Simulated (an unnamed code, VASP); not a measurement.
# Cross-check of As between VASP and the unnamed code

One calculation is typed for both programs; each brings its own data sets and cutoff. How far apart do they land? The cell is taken from a series of runs on this material, whose earlier steps may have relaxed or scaled it; both programs get it as it stands.

Calculated with the unnamed code; plane waves, with VASP 6.6.1 beside it; zone-centre phonons at PBEsol.

**1. Set-up**

The structure is tetragonal, space group I4/mmm (No. 139). The conventional cell has a = 3.832 Å, b = 3.832 Å, c = 5.520 Å, α = 90.00°, β = 90.00°, γ = 90.00°. As has 5 As at 2.45 to 2.73 Å nearest.

**2. The unnamed code: zone-centre phonons, PBEsol**

The unnamed code runs on its default PAW (the set named soft_2) files.

Second derivatives magnify differences that forces hide, and they need a tight electronic threshold.

Contents of input.yaml:

```yaml
crystal:
  lattice:
    - [-1.9158464924, 1.9158464924, 2.7600669576]
    - [1.9158464924, -1.9158464924, 2.7600669576]
    - [1.9158464924, 1.9158464924, -2.7600669576]
  atoms:
    - { symbol: As, position: [0.2221452739, 0.2221452739, 0.0] }
    - { symbol: As, position: [0.7778547261, 0.7778547261, 0.0] }
kpoints:
  mp_grid: { grid: [14, 14, 14] }
hamiltonian:
  xc: pbesol
scf:
  occupations: { method: methfessel_paxton, width: 0.15 }
output:
  eigenvalues: true
phonons:
  method: dfpt
```

The run is started by

```bash
dft run input.yaml --threads 4 --pin off --max-ram 7168MiB --backend cpu --events-out ev --progress --plain --runs-dir out
```

Numbers of over 12 decimals in the logs are rounded to 6 here.

The log of the run:

```text
zone centre: on kpoints.mp_grid the ground state, and the responses unless they are solved on pairs of k-points, stand on 428 of the mesh's 2744 k-points, reduced under 4 symmetry operations, with k and −k counted as one. Each operation leaves every solved displacement unchanged or reverses it
Engine: dft, aarch64-unknown-linux-gnu
Pseudopotentials: kind: paw
Pseudopotential: As, paw, valence charge 15, recommended cutoff 420 eV (normal), As.paw
Functional definition: PBEsol
  exchange = pbesol_x
  correlation = pbesol_c
Crystal: 2 atoms, lattice volume = 40.523 Å³
Basis set: ecut = 420 eV, 789 PW (Γ), exchange–correlation on 54×54×54 points (8 copies of the dense FFT grid, shifted against one another)
Bands: 19, of which v1, the nominal top of the filled ones, is band 15 counted from 1 (14 counted from 0)
Symmetry: 16 space group operations
k-points: 428 of 2744 (irreducible under 4 space group operations, time reversal used)
Non-local potential: As, projectors of the file, l = 0: 2, l = 1: 2, l = 2: 3, l = 3: 1
PAW form: soft (Blöchl's): semilocal exchange-correlation on the pseudo side does not see the compensation charge
PAW frozen core: As, regenerated for the run's functional, and the local potential with it (the file was generated under x = pbe(κ = 0.804, μ = 0.219515), c = pbe(β = 0.066725))
PAW one-centre angular grid: As, 590 points (default); XC on 64 Gauss nodes
Initial density: superposition of atomic densities (neutral atoms: chi_scale 0, normalization atom), corrected by the library's trained network
Initial wavefunctions: pseudopotential atomic-orbital guess
Functional: x = pbesol(κ = 0.804, μ = 0.123457), c = pbesol(β = 0.046)
SCF iter   1: F=—  HF=-9625.978918 eV  |F-HF|=—  |Δ(HF+E_count)|=         —  Δρ=1.94e-3  dr2=8.97e-4  ethr=1.77e-3  ⟨swp⟩=5.1  Hψ=36169  notcnv=0
preconditioner: auto → Kerker (q_TF=auto, 2.595 Å⁻¹)  [metal: Δε(μ)=0.042 eV  Ē_g=10.365 eV  σ=0.150 eV  W_gap=0.23  n_scr=14 (ndim 8)  ℏωp=18.4 eV  f_vac=0.001  D(μ)=0.35/eV (n_scr^D=0)]
SCF iter   2: F=—  HF=-9625.978274 eV  |F-HF|=—  |Δ(HF+E_count)|=   6.44e-4  S|Δr|=    0.00e0  Δρ=1.17e-3  dr2=3.63e-4  ethr=2.99e-6  ⟨swp⟩=2.0  Hψ=16745  notcnv=0
SCF iter   3: F=—  HF=-9625.978330 eV  |F-HF|=—  |Δ(HF+E_count)|=   5.59e-5  S|Δr|=    0.00e0  Δρ=5.40e-4  dr2=9.90e-5  ethr=1.21e-6  ⟨swp⟩=1.0  Hψ=8132  notcnv=0
SCF iter   4: F=—  HF=-9625.978344 eV  |F-HF|=—  |Δ(HF+E_count)|=   1.39e-5  S|Δr|=    0.00e0  Δρ=9.18e-5  dr2=3.54e-6  ethr=3.30e-7  ⟨swp⟩=2.0  Hψ=8662  notcnv=0
SCF iter   5: F=—  HF=-9625.978345 eV  |F-HF|=—  |Δ(HF+E_count)|=   8.09e-7  S|Δr|=    0.00e0  Δρ=1.81e-5  dr2=1.06e-7  ethr=1.18e-8  ⟨swp⟩=2.0  Hψ=14561  notcnv=0
SCF iter   6: F=—  HF=-9625.978345 eV  |F-HF|=—  |Δ(HF+E_count)|=   1.15e-8  S|Δr|=    0.00e0  Δρ=5.92e-6  dr2=1.25e-8  ethr=3.54e-10  ⟨swp⟩=2.0  Hψ=14561  notcnv=0
SCF iter   7: F=—  HF=-9625.978345 eV  |F-HF|=—  |Δ(HF+E_count)|=   4.53e-9  S|Δr|=    0.00e0  Δρ=1.29e-6  dr2=6.52e-10  ethr=4.17e-11  ⟨swp⟩=2.0  Hψ=14561  notcnv=0
SCF iter   8: F=—  HF=-9625.978345 eV  |F-HF|=—  |Δ(HF+E_count)|=  3.51e-10  S|Δr|=    0.00e0  Δρ=2.40e-7  dr2=3.18e-11  ethr=2.17e-12  ⟨swp⟩=2.0  Hψ=10115  notcnv=0
SCF iter   9: F=-9625.978345 eV  HF=-9625.978345 eV  |F-HF|=0.00e0  |Δ(HF+E_count)|=    0.00e0  S|Δr|=    0.00e0  Δρ=6.55e-8  dr2=1.99e-12  ethr=1.00e-12  ⟨swp⟩=5.0  Hψ=33787  notcnv=0
SCF 1 converged in 9 iterations: F = -9625.978345 eV  dr2 = 1.99e-12
  greatest PAW one-centre occupation: 0.999 electrons in one spin orbital (limit 2), on the As atom at site 1 (counted from 0), in its partial waves of l = 2
DFPT response loops at Γ: preconditioner auto → Kerker (q_TF=auto, 2.595 Å⁻¹) (partly filled bands, converged f_vac=0.000); β = 1.00, the filter's whole step (`scf.mixing.beta` (0.50) is not read by the response loops under this deck's `scf.mixing.preconditioner`; to damp them name `kerker` or `kerker_dos`, under which they read `scf.mixing.beta`, and type it under 1.00, their step now; both keys bind the ground state too); Broyden in place of MSR1
SCF converged after 9 iterations
Stability not checked: this state was not tested for a lower state beside it, because cold or Methfessel-Paxton smearing, or corrected tetrahedra, fill the levels in a way that the test cannot read (fill_not_monotonic; see scf.lower_state_search)
Free energy (F): -9625.978345 eV
Harris-Foulkes:  -9625.978345 eV  (|F-HF|=0.00e0)
Internal energy: -9625.978622 eV  (E = F + TS)
E sigma→0 (E₀):  -9625.978414 eV
Entropy (-TS):   0.000277 eV (0.139 meV/atom)
Fermi energy:    11.301293 eV
Step filling:    the computed levels leave a gap of 0.0065 eV = 0.0 smearing widths at the electron count; against every level under it full and every level over it empty, smearing changes F+E_penalty+E_count by +0.053 meV and its σ→0 estimate by -0.016 meV
--- Per-component energies (eV) ---
  E_band       = -444.690218
  E_kinetic    = 205.578747
  E_local      = -3176.075341  (includes V_loc(G=0)·N_el)
  E_nonlocal   = -1336.712274
  E_hartree    = 1778.822395
  E_xc         = -157.768208
  E_vxc        = -158.912868  (∫ρ·V_xc dr)
  E_paw        = -3584.952099  (= ΣΔE_a)
  E_vpaw       = 463.786720  (= ΣTr[D̂ρ^β])
  E_aug_tail   = 0.000012  (compensation charges beyond the density's cutoff)
  E_ewald      = -3356.804711
  E_core_change = 1.932857  (= ΣΔE_core)
  E_smearing   = 0.000277  (= −TS)
  E_closure    = 0.000000  (closes the sum)
  Σ components = -9625.978345   (vs F -9625.978345, Δ=0.00e0)
--- Band table (eV; the first three rows and the last of 428) ---
  k-point 0: bands = [... 11 lower, 6.1555, 9.1139, 9.4775, 9.4775, 14.4295, 14.4295, 15.1756, 17.1075]
  k-point 1: bands = [... 11 lower, 5.7275, 8.9222, 9.2894, 10.1010, 13.7555, 14.3941, 15.2606, 17.4951]
  k-point 2: bands = [... 11 lower, 4.9183, 8.4389, 8.8277, 11.4901, 12.0470, 14.2472, 15.5107, 17.2516]
  k-point 427: bands = [... 11 lower, 1.6039, 5.3689, 7.0485, 7.0485, 13.7362, 17.5472, 17.5472, 19.7319]
--- Phonons (Γ-DFPT): 2 representative perturbations + reference, on 428 of 2744 k-points (Σ response iterations 6) ---
  k mesh reduced under 4 symmetry operations, with k and −k counted as one. Each operation leaves every solved displacement unchanged or reverses it
  ASR residual: 2.377e-5 → 0.000e0 eV/Å²; symmetrization residual: 1.533e-12 eV/Å²
  ASR residual per site (eV/Å²): 2.38e-5 2.38e-5
  Γ frequencies (cm⁻¹): -109.97 -109.97 0.00 0.00 0.00 218.72
  non-analytic LO–TO correction: not included (Born effective charges unavailable; polar crystals: no LO–TO splitting at Γ)
```

It took 27 s on 4 threads of Arm Neoverse V1, shared host; peak memory 1.2 GiB.

In the SCF lines HF is the Harris–Foulkes energy and dr2 the Hartree energy of the density residual, in eV; the loop may stop once dr2 is under the threshold and the program's other checks hold. Hψ counts applications of the Hamiltonian.

**3. VASP: zone-centre phonons, PBEsol**

The same cell, functional, mesh and smearing now go to VASP, with its own data sets and cutoff.

Lines of VASP's logs that name or quote its potential files are left out.

Contents of INCAR:

```
SYSTEM = As
PREC = Accurate
ENCUT = 500
EDIFF = 1E-08
NELM = 120
ISMEAR = 1
SIGMA = 0.15
LREAL = .FALSE.
ALGO = Normal
GGA = PS
NBANDS = 11
LORBIT = 11
LWAVE = .FALSE.
LCHARG = .FALSE.
ISIF = 2
IBRION = 8
LASPH = .TRUE.
GGA_COMPAT = .FALSE.
KPAR = 2
```

Contents of POSCAR:

```
As
1.0
   -1.9158464924      1.9158464924      2.7600669576
    1.9158464924     -1.9158464924      2.7600669576
    1.9158464924      1.9158464924     -2.7600669576
As
2
Direct
    0.2221452739      0.2221452739      0.0000000000
    0.7778547261      0.7778547261      0.0000000000
```

Contents of KPOINTS:

```
Automatic mesh
0
Gamma
14 14 14
0 0 0
```

PAW data sets: As (PBE family, release 64).

The run is started by

```bash
mpirun -np 2 vasp_std
```

The log of the run:

```text
[banner, memory and clock lines left out]
running    2 mpi-ranks, on    1 nodes
 distrk:  each k-point on    1 cores,    2 groups
 distr:  one band on    1 cores,    1 groups

 POSCAR found type information on POSCAR As
 POSCAR found :  1 types and       2 ions
|                                                                             |
|               ----> ADVICE to this user running VASP <----                  |
|                                                                             |
|     You enforced a specific xc type in the INCAR file but a different       |
|     [... a line on the potential file left out ...]
|     I HOPE YOU KNOW WHAT YOU ARE DOING!                                     |
|                                                                             |

 LDA part: xc-table for (Slater+PW92), standard interpolation
 POSCAR, INCAR and KPOINTS ok, starting setup
 FFT: planning ... GRIDC
 FFT: planning ... GRID_SOFT
 FFT: planning ... GRID
 WAVECAR not read
 entering main loop
       N       E                     dE             d eps       ncg     rms          rms(c)
DAV:   1     0.217734543504E+02    0.21773E+02   -0.40314E+03  5368   0.733E+02
DAV:   2    -0.892777171662E+01   -0.30701E+02   -0.29392E+02  7577   0.105E+02
DAV:   3    -0.101636481770E+02   -0.12359E+01   -0.12261E+01  6552   0.216E+01
DAV:   4    -0.101697578148E+02   -0.61096E-02   -0.61058E-02  6142   0.166E+00
DAV:   5    -0.101697709901E+02   -0.13175E-04   -0.13175E-04  6343   0.838E-02    0.325E+00
DAV:   6    -0.101583675990E+02    0.11403E-01   -0.19930E-03  6028   0.308E-01    0.193E+00
DAV:   7    -0.101515345537E+02    0.68330E-02   -0.52298E-03  5953   0.494E-01    0.712E-02
DAV:   8    -0.101515833088E+02   -0.48755E-04   -0.79784E-05  6135   0.629E-02    0.109E-02
DAV:   9    -0.101515867503E+02   -0.34416E-05   -0.31233E-06  6244   0.136E-02    0.281E-03
DAV:  10    -0.101515865957E+02    0.15465E-06   -0.56617E-07  6163   0.422E-03    0.131E-03
DAV:  11    -0.101515867307E+02   -0.13503E-06   -0.38619E-08  6082   0.125E-03    0.365E-04
DAV:  12    -0.101515867481E+02   -0.17456E-07   -0.73386E-09  4352   0.529E-04    0.541E-05
DAV:  13    -0.101515867467E+02    0.14246E-08   -0.49802E-10  3206   0.154E-04
   1 F= -.10151587E+02 E0= -.10151679E+02  d E =0.276102E-03
 Linear response reoptimize wavefunctions to high precision
DAV:   1    -0.101515867512E+02   -0.45148E-08   -0.56710E-11  3473   0.549E-05
DAV:   2    -0.101515867512E+02    0.19952E-10   -0.34163E-12  3095   0.130E-05
 Linear response DOF=           2
 Linear response progress:
  Degree of freedom:   1/  2
       N       E                     dE             d eps       ncg     rms          rms(c)
RMM:   1    -0.400566684262E-01   -0.40057E-01    0.45435E-02 38705   0.109E+00
RMM:   2    -0.402572835358E-01   -0.20062E-03   -0.13861E-03 25914   0.225E-01    0.839E-02
RMM:   3    -0.402055813505E-01    0.51702E-04   -0.20113E-05 27813   0.290E-02    0.485E-02
RMM:   4    -0.402845229445E-01   -0.78942E-04   -0.16386E-05 28025   0.277E-02    0.310E-03
RMM:   5    -0.403170942818E-01   -0.32571E-04   -0.14741E-07 28219   0.392E-03    0.755E-04
RMM:   6    -0.403172067381E-01   -0.11246E-06    0.83498E-08 28006   0.471E-04    0.357E-04
RMM:   7    -0.403160622806E-01    0.11445E-05   -0.46887E-09 28737   0.274E-04    0.256E-05
RMM:   8    -0.403161433868E-01   -0.81106E-07    0.22467E-09 29160   0.335E-05    0.845E-06
RMM:   9    -0.403160564423E-01    0.86945E-07    0.13629E-09 29551   0.167E-05    0.218E-06
RMM:  10    -0.403160713680E-01   -0.14926E-07    0.14554E-09 25211   0.810E-06    0.618E-07
RMM:  11    -0.403160705912E-01    0.77685E-09    0.59880E-09 19216   0.764E-06    0.535E-08
 first order change of Fermi-energy   0.43907E-05
 force on displaced ion       1 direction 1 :   1.330  -0.000   0.000
 Linear response progress:
  Degree of freedom:   2/  2
       N       E                     dE             d eps       ncg     rms          rms(c)
RMM:   1    -0.400238962531E-01   -0.40024E-01    0.47476E-02 12076   0.107E+00
RMM:   2    -0.397611815829E-01    0.26271E-03   -0.11595E-03  8415   0.203E-01    0.667E-02
RMM:   3    -0.397202098374E-01    0.40972E-04   -0.25003E-05  8941   0.290E-02    0.391E-02
RMM:   4    -0.397385370192E-01   -0.18327E-04   -0.21290E-05  8892   0.274E-02    0.497E-03
RMM:   5    -0.397449879152E-01   -0.64509E-05   -0.20143E-07  9235   0.310E-03    0.947E-04
RMM:   6    -0.397444389959E-01    0.54892E-06   -0.15889E-08  9230   0.631E-04    0.235E-04
RMM:   7    -0.397435919064E-01    0.84709E-06   -0.16943E-09  9400   0.149E-04    0.673E-05
RMM:   8    -0.397434774686E-01    0.11444E-06   -0.40695E-10  9476   0.382E-05    0.231E-05
RMM:   9    -0.397434913516E-01   -0.13883E-07   -0.17689E-09  9527   0.209E-05    0.221E-06
RMM:  10    -0.397434854049E-01    0.59467E-08    0.17698E-10  8464   0.760E-06    0.833E-07
 first order change of Fermi-energy  -0.60654E+00
 force on displaced ion       1 direction 3 :   0.000   0.000  -6.835
 Linear response finished
```

Parts of OUTCAR (step 3):

```text
ion  position               nearest neighbor table
   1  0.222  0.222  0.000-   2 2.45   2 2.73   2 2.73   2 2.73   2 2.73
   2  0.778  0.778  0.000-   1 2.45   1 2.73   1 2.73   1 2.73   1 2.73

  LATTYP: Found a body centered tetragonal cell.
 ALAT       =     3.8316929848
 C/A-ratio  =     1.4406514136

 Subroutine GETGRP returns: Found 16 space group operations
 (whereof 16 operations were pure point group operations)

The static configuration has the point symmetry D_4h.

 Found    244 irreducible k-points:

   k-points           NKPTS =    244   k-points in BZ     NKDIM =    244   number of bands    NBANDS=     11

   dimension x,y,z NGX =    28 NGY =   28 NGZ =   28
   dimension x,y,z NGXF=    56 NGYF=   56 NGZF=   56

   ENCUT  =  500.0 eV  36.75 Ry    6.06 a.u.   7.05  7.05  7.05*2*pi/ulx,y,z

   NELECT =      10.0000    total number of electrons

 k-points in reciprocal lattice and weights: Automatic mesh
   0.00000000  0.00000000  0.00000000       0.000
   0.07142857 -0.00000000  0.00000000       0.003
   0.14285714 -0.00000000  0.00000000       0.003
   0.21428571 -0.00000000  0.00000000       0.003
   0.28571429 -0.00000000  0.00000000       0.003
   0.35714286 -0.00000000  0.00000000       0.003
   0.42857143 -0.00000000  0.00000000       0.003
   0.50000000 -0.00000000  0.00000000       0.001
   0.07142857  0.07142857  0.00000000       0.003
[...]
-0.42857143 -0.42857143  0.42857143       0.001
   0.50000000  0.50000000  0.50000000       0.000

 average (electrostatic) potential at core
       1 -49.2401       2 -49.2401

  Total        0.0730590      0.0730590      0.1285837      0.0000000     -0.0000000      0.0000000
  in kB        2.8885722      2.8885722      5.0838837      0.0000000     -0.0000000      0.0000000
  external PRESSURE =       3.6203427 kB  Pullay stress =       0.0000000 kB

  energy-cutoff  :      500.00
  volume of cell :       40.52
      direct lattice vectors                 reciprocal lattice vectors
    -1.915846492  1.915846492  2.760066958     0.000000000  0.260981244  0.181155025
     1.915846492 -1.915846492  2.760066958     0.260981244  0.000000000  0.181155025
     1.915846492  1.915846492 -2.760066958     0.260981244  0.260981244  0.000000000

 POSITION                                       TOTAL-FORCE (eV/Angst)
 -----------------------------------------------------------------------------------
      0.00000      0.00000      1.22627        -0.000000     -0.000000      0.046050
      0.00000      0.00000      4.29386         0.000000      0.000000     -0.046050
 -----------------------------------------------------------------------------------
    total drift:                                0.000000     -0.000000      0.000000

 Eigenvectors and eigenvalues of the dynamical matrix
 ----------------------------------------------------

   1 f  =    6.677561 THz    41.956355 2PiTHz  222.739467 cm-1    27.616162 meV
             X         Y         Z           dx          dy          dz
      0.000000  0.000000  1.226272     0.000000   -0.000000    0.707107
      0.000000  0.000000  4.293862     0.000000    0.000000   -0.707107

   2 f  =    0.000000 THz     0.000000 2PiTHz    0.000001 cm-1     0.000000 meV
             X         Y         Z           dx          dy          dz
      0.000000  0.000000  1.226272    -0.066604    0.691546   -0.131638
      0.000000  0.000000  4.293862    -0.066604    0.691546   -0.131638

   3 f/i=    0.000000 THz     0.000000 2PiTHz    0.000001 cm-1     0.000000 meV
             X         Y         Z           dx          dy          dz
      0.000000  0.000000  1.226272     0.703551    0.060869   -0.036206
      0.000000  0.000000  4.293862     0.703551    0.060869   -0.036206

   4 f/i=    0.000000 THz     0.000000 2PiTHz    0.000002 cm-1     0.000000 meV
             X         Y         Z           dx          dy          dz
      0.000000  0.000000  1.226272    -0.024077   -0.134386   -0.693802
      0.000000  0.000000  4.293862    -0.024077   -0.134386   -0.693802

   5 f/i=    2.945465 THz    18.506905 2PiTHz   98.250153 cm-1    12.181461 meV
             X         Y         Z           dx          dy          dz
      0.000000  0.000000  1.226272    -0.500000   -0.500000    0.000000
      0.000000  0.000000  4.293862     0.500000    0.500000    0.000000

   6 f/i=    2.945465 THz    18.506905 2PiTHz   98.250153 cm-1    12.181461 meV
             X         Y         Z           dx          dy          dz
      0.000000  0.000000  1.226272     0.500000   -0.500000    0.000000
      0.000000  0.000000  4.293862    -0.500000    0.500000    0.000000

 ELASTIC MODULI CONTR FROM IONIC RELAXATION (kBar)
 Direction    XX          YY          ZZ          XY          YZ          ZX
 --------------------------------------------------------------------------------
 XX          -9.0122     -9.0122    -93.0347      0.0000      0.0000      0.0000
 YY          -9.0122     -9.0122    -93.0347      0.0000      0.0000      0.0000
 ZZ         -93.0347    -93.0347   -960.4168      0.0000      0.0000      0.0000
 XY           0.0000      0.0000      0.0000      0.0000      0.0000      0.0000
 YZ           0.0000      0.0000      0.0000      0.0000     -0.0000      0.0000
 ZX           0.0000      0.0000      0.0000      0.0000      0.0000      0.0000
 --------------------------------------------------------------------------------
```

Energies printed during the response cycles are not total energies of the cell. The PAW data sets were made with PBE, which is usual practice but a small mismatch for other functionals.

**4. Side by side**

Known differences besides the PAW data sets themselves: the data sets hold 30 valence electrons in the unnamed code (default PAW (the set named soft_2) files) and 10 in VASP; the cutoff is 420 eV in the unnamed code and 500 eV in VASP; the unnamed code makes its cores anew for this functional, VASP keeps those of its PBE data sets. Total energies have different zeros and are not compared.

Both answers:

```
          quantity  unnamed  VASP  difference
mode 1 to 2 (cm⁻¹)  -110.0  -98.3    +11.93 %
     mode 6 (cm⁻¹)   218.7  222.7     -1.80 %
```

**5. Summary of results**

```
difference in mode 1 to 2 (zone-centre phonons, PBEsol) : 12 %
```

In words: The difference in mode 1 to 2 is 12 % (zone-centre phonons, PBEsol), beyond the 3 % picked in this series as the mark of a large difference. No further run was made for the zone-centre phonons, PBEsol pair; the unlike valence counts (30 against 10 electrons) are a candidate cause, untested here. Differences of this kind measure data sets and numerical settings, not the functional's error against experiment.

[Lines on the potential files, build, host, timing and source positions are cut from VASP's logs without a mark.]

[Logs are printed without paths, hosts, clocks, repeated set-up lines and the standing remarks that a program may print on its own settings, such as how far it seeks lower states.]

[Hosts, paths, dates, database ids (printed as entryN), source tags and the programs' standing remarks are cut or masked in the printed files.]
